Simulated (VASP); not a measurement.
# SrMg2 (P6_3/mmc) in VASP: single point with r2SCAN

Aim: the single point of SrMg2 with r2SCAN.

Everything below comes from runs of VASP 6.6.1. Logs are shortened: lines on timing, memory, paths and dates and some standing lists are left out, and cuts for length are marked.

**1. The cell of the first run**

It takes space group P6_3/mmc (No. 194, hexagonal). Conventional cell: a = 6.537 Å, b = 6.537 Å, c = 10.394 Å, α = 90.00°, β = 90.00°, γ = 120.00°. Sr (site symmetry 3m) has 12 Mg at 3.74 to 3.83 Å and 4 Sr at 3.94 to 3.98 Å within 4.9 Å. Mg (site symmetry -3m) has 6 Mg at 3.21 Å and 6 Sr at 3.83 Å within 4.2 Å. Within 4.2 Å of Mg (site symmetry mm2) lie 6 Mg at 3.21 to 3.28 Å and 6 Sr at 3.74 to 3.82 Å.

**2. Single point, r2SCAN**

Contents of POSCAR:

```
SrMg2
1.0
    6.5373598105      0.0000000029      0.0000000000
   -3.2686799077      5.6615196681      0.0000000000
    0.0000000000      0.0000000000     10.3943116100
Sr Mg
4 8
Direct
    0.3333333333      0.6666666667      0.0603205006
    0.6666666667      0.3333333333      0.5603205006
    0.3333333333      0.6666666667      0.4396794994
    0.6666666667      0.3333333333      0.9396794994
    0.0000000000      0.0000000000      0.0000000000
    0.0000000000      0.0000000000      0.5000000000
    0.8338474972      0.6676949943      0.2500000000
    0.1661525028      0.8338474972      0.7500000000
    0.3323050057      0.1661525028      0.2500000000
    0.1661525028      0.3323050057      0.7500000000
    0.8338474972      0.1661525028      0.2500000000
    0.6676949943      0.8338474972      0.7500000000
```

Contents of INCAR.step1:

```
  PREC = Accurate
  ENCUT = 520
  ISMEAR = -1
  SIGMA = 0.1
  LREAL = F
  LASPH = T
  NELM = 60
  NBANDS = 40
  GGA = PE
  ALGO = Normal
  EDIFF = 1E-4
  LWAVE = T
  LCHARG = F
```

Contents of INCAR.step2:

```
  PREC = Accurate
  ENCUT = 520
  EDIFF = 1E-7
  ISMEAR = -1
  SIGMA = 0.1
  LREAL = F
  LASPH = T
  NELM = 60
  ALGO = Normal
  ISIF = 2
  LWAVE = F
  LCHARG = T
  METAGGA = R2SCAN
  LMIXTAU = T
  LELF = T
  LVHAR = T
  NBANDS = 40
  ISTART = 1
```

Contents of KPOINTS:

```
Automatic mesh
0
Gamma
  6 6 4
```

Potentials or basis: VASP PAW PBE potentials, release 64 (Sr_sv, Mg).

Launch:

```console
$ cat potpaw_PBE.64/Sr_sv/POTCAR potpaw_PBE.64/Mg/POTCAR > POTCAR
$ cp INCAR.step1 INCAR
$ mpirun -np 1 vasp_std > vasp.out
$ cp INCAR.step2 INCAR
$ mpirun -np 1 vasp_std > vasp.out
```

OUTCAR:

```text
PREC = Accurate
   ENCUT = 520
   EDIFF = 1E-7
   ISMEAR = -1
   LREAL = F
   LASPH = T
   NELM = 60
   ISIF = 2
   METAGGA = R2SCAN
   ISTART = 1

 ion  position               nearest neighbor table
   1  0.333  0.667  0.060-   8 3.74  10 3.74  12 3.74   9 3.82   7 3.82  11 3.82  11 3.82   9 3.82
                             7 3.82   5 3.83   5 3.83   5 3.83   3 3.94   4 3.98   4 3.98   4 3.98
   2  0.667  0.333  0.560-  11 3.74   7 3.74   9 3.74  12 3.82  10 3.82   8 3.82   8 3.82  12 3.82
                            10 3.82   6 3.83   6 3.83   6 3.83   4 3.94   3 3.98   3 3.98   3 3.98
   3  0.333  0.667  0.440-   8 3.74  10 3.74  12 3.74   9 3.82   7 3.82  11 3.82  11 3.82   9 3.82
                             7 3.82   6 3.83   6 3.83   6 3.83   1 3.94   2 3.98   2 3.98   2 3.98
   4  0.667  0.333  0.940-  11 3.74   7 3.74   9 3.74  12 3.82  10 3.82   8 3.82   8 3.82  12 3.82
                            10 3.82   5 3.83   5 3.83   5 3.83   2 3.94   1 3.98   1 3.98   1 3.98
   5  0.000  0.000  0.000-   8 3.21  11 3.21  10 3.21   7 3.21   9 3.21  12 3.21   1 3.83   4 3.83
                             1 3.83   4 3.83   4 3.83   1 3.83
   6  0.000  0.000  0.500-   8 3.21  11 3.21  10 3.21   7 3.21   9 3.21  12 3.21   2 3.83   3 3.83
                             3 3.83   2 3.83   2 3.83   3 3.83
   7  0.834  0.668  0.250-   5 3.21   6 3.21  11 3.26   9 3.26  11 3.28   9 3.28   2 3.74   4 3.74
                             3 3.82   1 3.82   3 3.82   1 3.82
   8  0.166  0.834  0.750-   5 3.21   6 3.21  10 3.26  12 3.26  10 3.28  12 3.28   3 3.74   1 3.74
                             4 3.82   2 3.82   2 3.82   4 3.82
   9  0.332  0.166  0.250-   5 3.21   6 3.21  11 3.26   7 3.26  11 3.28   7 3.28   2 3.74   4 3.74
                             3 3.82   1 3.82   1 3.82   3 3.82
  10  0.166  0.332  0.750-   5 3.21   6 3.21   8 3.26  12 3.26   8 3.28  12 3.28   1 3.74   3 3.74
                             2 3.82   4 3.82   4 3.82   2 3.82
  11  0.834  0.166  0.250-   5 3.21   6 3.21   7 3.26   9 3.26   7 3.28   9 3.28   4 3.74   2 3.74
                             1 3.82   3 3.82   3 3.82   1 3.82
  12  0.668  0.834  0.750-   5 3.21   6 3.21   8 3.26  10 3.26   8 3.28  10 3.28   1 3.74   3 3.74
                             2 3.82   4 3.82   2 3.82   4 3.82

  LATTYP: Found a hexagonal cell.
 ALAT       =     6.5373598105
 C/A-ratio  =     1.5899861582

  Lattice vectors:

 A1 = (   6.5373598105,   0.0000000029,   0.0000000000)
 A2 = (  -3.2686799077,   5.6615196681,   0.0000000000)
 A3 = (   0.0000000000,   0.0000000000,  10.3943116100)

Analysis of symmetry for initial positions (statically):
=====================================================================
 Subroutine PRICEL returns:
 Original cell was already a primitive cell.

 Routine SETGRP: Setting up the symmetry group for a
 hexagonal supercell.

 Subroutine GETGRP returns: Found 24 space group operations
 (whereof 12 operations were pure point group operations)
 out of a pool of 24 trial point group operations.

The static configuration has the point symmetry D_3d.
 The point group associated with its full space group is D_6h.

Analysis of symmetry for dynamics (positions and initial velocities):
=====================================================================
 Subroutine PRICEL returns:
 Original cell was already a primitive cell.

 Routine SETGRP: Setting up the symmetry group for a
 hexagonal supercell.

 Subroutine GETGRP returns: Found 24 space group operations
 (whereof 12 operations were pure point group operations)
 out of a pool of 24 trial point group operations.

The dynamic configuration has the point symmetry D_3d.
 The point group associated with its full space group is D_6h.

 Subroutine INISYM returns: Found 24 space group operations
 (whereof 12 operations are pure point group operations),
 and found     1 'primitive' translations

----------------------------------------------------------------------------------------

                                     Primitive cell

  volume of cell :     384.7079

  direct lattice vectors                    reciprocal lattice vectors
     6.537359810  0.000000003  0.000000000     0.152966951  0.088315511  0.000000000
    -3.268679908  5.661519668  0.000000000    -0.000000000  0.176631021  0.000000000
     0.000000000  0.000000000 10.394311610     0.000000000  0.000000000  0.096206467

  length of vectors
     6.537359810  6.537359810 10.394311610     0.176631021  0.176631021  0.096206467

  position of ions in fractional coordinates (direct lattice)
     0.333333333  0.666666667  0.060320501
     0.666666667  0.333333333  0.560320501
     0.333333333  0.666666667  0.439679499
     0.666666667  0.333333333  0.939679499
     0.000000000  0.000000000  0.000000000
     0.000000000  0.000000000  0.500000000
     0.833847497  0.667694994  0.250000000
     0.166152503  0.833847497  0.750000000
     0.332305006  0.166152503  0.250000000
     0.166152503  0.332305006  0.750000000
     0.833847497  0.166152503  0.250000000
     0.667694994  0.833847497  0.750000000

  ion indices of the primitive-cell ions
   primitive index   ion index
                 1           1
                 2           2
                 3           3
                 4           4
                 5           5
                 6           6
                 7           7
                 8           8
                 9           9
                10          10
                11          11
                12          12

----------------------------------------------------------------------------------------

 KPOINTS: Automatic mesh

Automatic generation of k-mesh.
 Grid dimensions read from file:
 generate k-points for:    6    6    4

 Generating k-lattice:

  Cartesian coordinates                     Fractional coordinates (reciprocal lattice)
     0.025494492  0.014719252  0.000000000     0.166666667  0.000000000  0.000000000
    -0.000000000  0.029438504  0.000000000     0.000000000  0.166666667  0.000000000
     0.000000000  0.000000000  0.024051617     0.000000000  0.000000000  0.250000000

  Length of vectors
     0.029438504  0.029438504  0.024051617

  Shift w.r.t. Gamma in fractional coordinates (k-lattice)
     0.000000000  0.000000000  0.000000000

 Subroutine IBZKPT returns following result:
 ===========================================

 Found     21 irreducible k-points:

 Following reciprocal coordinates:
            Coordinates               Weight
  0.000000  0.000000  0.000000      1.000000
  0.166667  0.000000  0.000000      6.000000
  0.333333  0.000000  0.000000      6.000000
  0.500000  0.000000  0.000000      3.000000
  0.166667  0.166667  0.000000      6.000000
  0.333333  0.166667  0.000000     12.000000
[... 13 lines left out ...]
  0.333333  0.166667  0.500000     12.000000
  0.333333  0.333333  0.500000      2.000000
   k-points           NKPTS =     21   k-points in BZ     NKDIM =     21   number of bands    NBANDS=     40
   number of dos      NEDOS =    301   number of ions     NIONS =     12
   total plane-waves  NPLWV = 200000
   dimension x,y,z NGX =    50 NGY =   50 NGZ =   80
   dimension x,y,z NGXF=   100 NGYF=  100 NGZF=  160
   ions per type =               4   8
   NGX,Y,Z   is equivalent  to a cutoff of  12.72, 12.72, 12.80 a.u.
   NGXF,Y,Z  is equivalent  to a cutoff of  25.43, 25.43, 25.59 a.u.
 SYSTEM =  unknown system
   PREC   = accura    normal or accurate (medium, high low for compatibility)
   ISTART =      1    job   : 0-new  1-cont  2-samecut
   ICHARG =      0    charge: 1-file 2-atom 10-const
   ISPIN  =      1    spin polarized calculation?
   LNONCOLLINEAR =      F non collinear calculations
   LSORBIT =      F    spin-orbit coupling
   LASPH  =      T    aspherical Exc in radial PAW
   ENCUT  =  520.0 eV  38.22 Ry    6.18 a.u.  12.16 12.16 19.33*2*pi/ulx,y,z
   NELM   =     60;   NELMIN=  2; NELMDL=  0     # of ELM steps
   EDIFF  = 0.1E-06   stopping-criterion for ELM
   LREAL  =      F    real-space projection
   EDIFFG = 0.1E-05   stopping-criterion for IOM
   NSW    =      0    number of steps for IOM
   IBRION =     -1    ionic relax: 0-MD 1-quasi-New 2-CG
   NFREE  =      0    steps in history (QN), initial steepest desc. (CG)
   ISIF   =      2    stress and relaxation
   ISYM   =      2    0-nonsym 1-usesym 2-fastsym
   POTIM  = 0.5000    time-step for ionic-motion
   TEBEG  =    0.0;   TEEND  =   0.0 temperature during run
   PSTRESS=    0.0 pullay stress
   NELECT =      56.0000    total number of electrons
   NUPDOWN=      -1.0000    fix difference up-down
   EMIN   =  10.00;   EMAX   =-10.00  energy-range for DOS
   EFERMI =   0.00;   METHOD = LEGACY
   ISMEAR =    -1;   SIGMA  =   0.10  broadening in eV -4-tet -1-fermi 0-gaus
   EFERMI_NEDOS =   21; number of points for ismear=-14 and -15
   IALGO  =     38    algorithm
   IMIX   =      4    mixing-type and parameters
     AMIX     =   0.40;   BMIX     =  1.00
     AMIX_MAG =   1.60;   BMIX_MAG =  1.00
  volume/ion in A,a.u.               =      32.06       216.34
  Fermi-wavevector in a.u.,A,eV,Ry     =   0.861180  1.627394 10.090496  0.741631
  Thomas-Fermi vector in A             =   1.978795
   LORBIT       =      0    0 simple, 1 ext, 2 COOP (PROOUT), +10 PAW based schemes
   METAGGA = R2SCAN    functional components
   LHFCALC =     F    Hartree Fock is set to
   AEXX    =    0.0000 exact exchange contribution
   IVDW    =     0    specifies the selected vdW correction
   LEPSILON=     F    determine dielectric tensor
   LRPA    =     F    only Hartree local field effects (RPA)
 non-spin polarized calculation
  energy-cutoff  :      520.00
  volume of cell :      384.71
 maximum number of plane-waves:     10395
 NGX is ok and might be reduce to    50
   NGX = 25   NGY = 25   NGZ = 39

 number of electron      56.0000000 magnetization

 Free energy of the ion-electron system (eV)
  ---------------------------------------------------
  ext. energy  EPLUGINS =         0.00000000
  ---------------------------------------------------
  free energy    TOTEN  =       -95.03814983 eV

  energy without entropy =      -94.76954745  energy(sigma->0) =      -94.90384864

 E-fermi :   2.0283     XC(G=0):  -8.5518

 val. band max:        2.0050578354   @ k =   0.1667   0.1667   0.2500
 cond. band min:       2.0320713822   @ k =   0.3333   0.0000   0.2500
 fundamental gap:      0.0270135469
 Fermi energy:         2.0283369415

 k-point     1 :       0.0000    0.0000    0.0000
  band No.  band energies     occupation
      1     -35.4252      2.00000
      2     -35.4184      2.00000
      3     -35.4067      2.00000
      4     -35.3998      2.00000
      5     -16.8823      2.00000
      6     -16.8753      2.00000
[... 32 lines left out ...]
     39       4.9492      0.00000
     40       5.0552      0.00000

 k-point     2 :       0.1667    0.0000    0.0000
  band No.  band energies     occupation
      1     -35.4241      2.00000
      2     -35.4173      2.00000
      3     -35.4078      2.00000
      4     -35.4009      2.00000
      5     -16.8920      2.00000
      6     -16.8781      2.00000
[... 806 lines left out ...]
     39       4.8900      0.00000
     40       4.8900      0.00000

 k-point    21 :       0.3333    0.3333    0.5000
  band No.  band energies     occupation
      1     -35.4159      2.00000
      2     -35.4159      2.00000
      3     -35.4091      2.00000
      4     -35.4091      2.00000
      5     -16.8912      2.00000
      6     -16.8912      2.00000
[... 32 lines left out ...]
     39       4.7238      0.00000
     40       4.7238      0.00000

------------------------ aborting loop because EDIFF is reached ----------------------------------------

  FORCE on cell =-STRESS in cart. coord.  units (eV):
  Direction    XX          YY          ZZ          XY          YZ          ZX
  --------------------------------------------------------------------------------------
  -------------------------------------------------------------------------------------
  Total       -1.6518547     -1.6518547     -1.0328138     -0.0000000      0.0000000      0.0000000
  in kB       -6.8794112     -6.8794112     -4.3013171     -0.0000000      0.0000000      0.0000000
  external PRESSURE =      -6.0200465 kB  Pullay stress =       0.0000000 kB

 VOLUME and BASIS-vectors are now :
 -----------------------------------------------------------------------------
  energy-cutoff  :      520.00
  volume of cell :      384.71
      direct lattice vectors                 reciprocal lattice vectors
     6.537359810  0.000000003  0.000000000     0.152966951  0.088315511  0.000000000
    -3.268679908  5.661519668  0.000000000    -0.000000000  0.176631021  0.000000000
     0.000000000  0.000000000 10.394311610     0.000000000  0.000000000  0.096206467

 POSITION                                       TOTAL-FORCE (eV/Angst)
 -----------------------------------------------------------------------------------
     -0.00000      3.77435      0.62699        -0.000000      0.000000     -0.001450
      3.26868      1.88717      5.82415        -0.000000      0.000000     -0.001450
     -0.00000      3.77435      4.57017        -0.000000      0.000000      0.001450
      3.26868      1.88717      9.76732        -0.000000      0.000000      0.001450
      0.00000      0.00000      0.00000        -0.000000      0.000000     -0.000000
      0.00000      0.00000      5.19716        -0.000000      0.000000     -0.000000
      3.26868      3.78017      2.59858        -0.000000      0.011168     -0.000000
     -1.63938      4.72084      7.79573        -0.009672      0.005584     -0.000000
      1.62930      0.94068      2.59858        -0.009672     -0.005584     -0.000000
     -0.00000      1.88135      7.79573         0.000000     -0.011168     -0.000000
      4.90806      0.94068      2.59858         0.009672     -0.005584     -0.000000
      1.63938      4.72084      7.79573         0.009672      0.005584     -0.000000
 -----------------------------------------------------------------------------------
    total drift:                               -0.000000      0.000000     -0.000000

  FREE ENERGIE OF THE ION-ELECTRON SYSTEM (eV)
  ---------------------------------------------------
  free  energy   TOTEN  =       -95.0381498321 eV

  energy  without entropy=      -94.7695474519  energy(sigma->0) =      -94.90384864
```

Wall time 35 min (1 thread of Intel Xeon (Emerald Rapids), shared host); peak memory 0.68 GiB.

Results:

* Free energy: -95.0381 eV
* Pressure: -0.6 GPa
* Largest force: 0.011 eV/Å
* Band gap on the k mesh: zero (bands 28 and 29 overlap by 0.68 eV)

Forces on the atoms (eV/Å):
```
Sr   0.000  0.000 -0.001
Sr   0.000  0.000 -0.001
Sr   0.000  0.000  0.001
Sr   0.000  0.000  0.001
Mg   0.000  0.000  0.000
Mg   0.000  0.000  0.000
Mg   0.000  0.011  0.000
Mg  -0.010  0.006  0.000
Mg  -0.010 -0.006  0.000
Mg   0.000 -0.011  0.000
Mg   0.010 -0.006  0.000
Mg   0.010  0.006  0.000
```

Stress tensor (GPa, compression positive):
```
-0.69  0.00  0.00
 0.00 -0.69  0.00
 0.00  0.00 -0.43
```

Caveat: the PAW data sets were made with another functional, which shifts forces and pressure a little.

The gap in the log of VASP goes by the Fermi energy; the results here count the filled bands.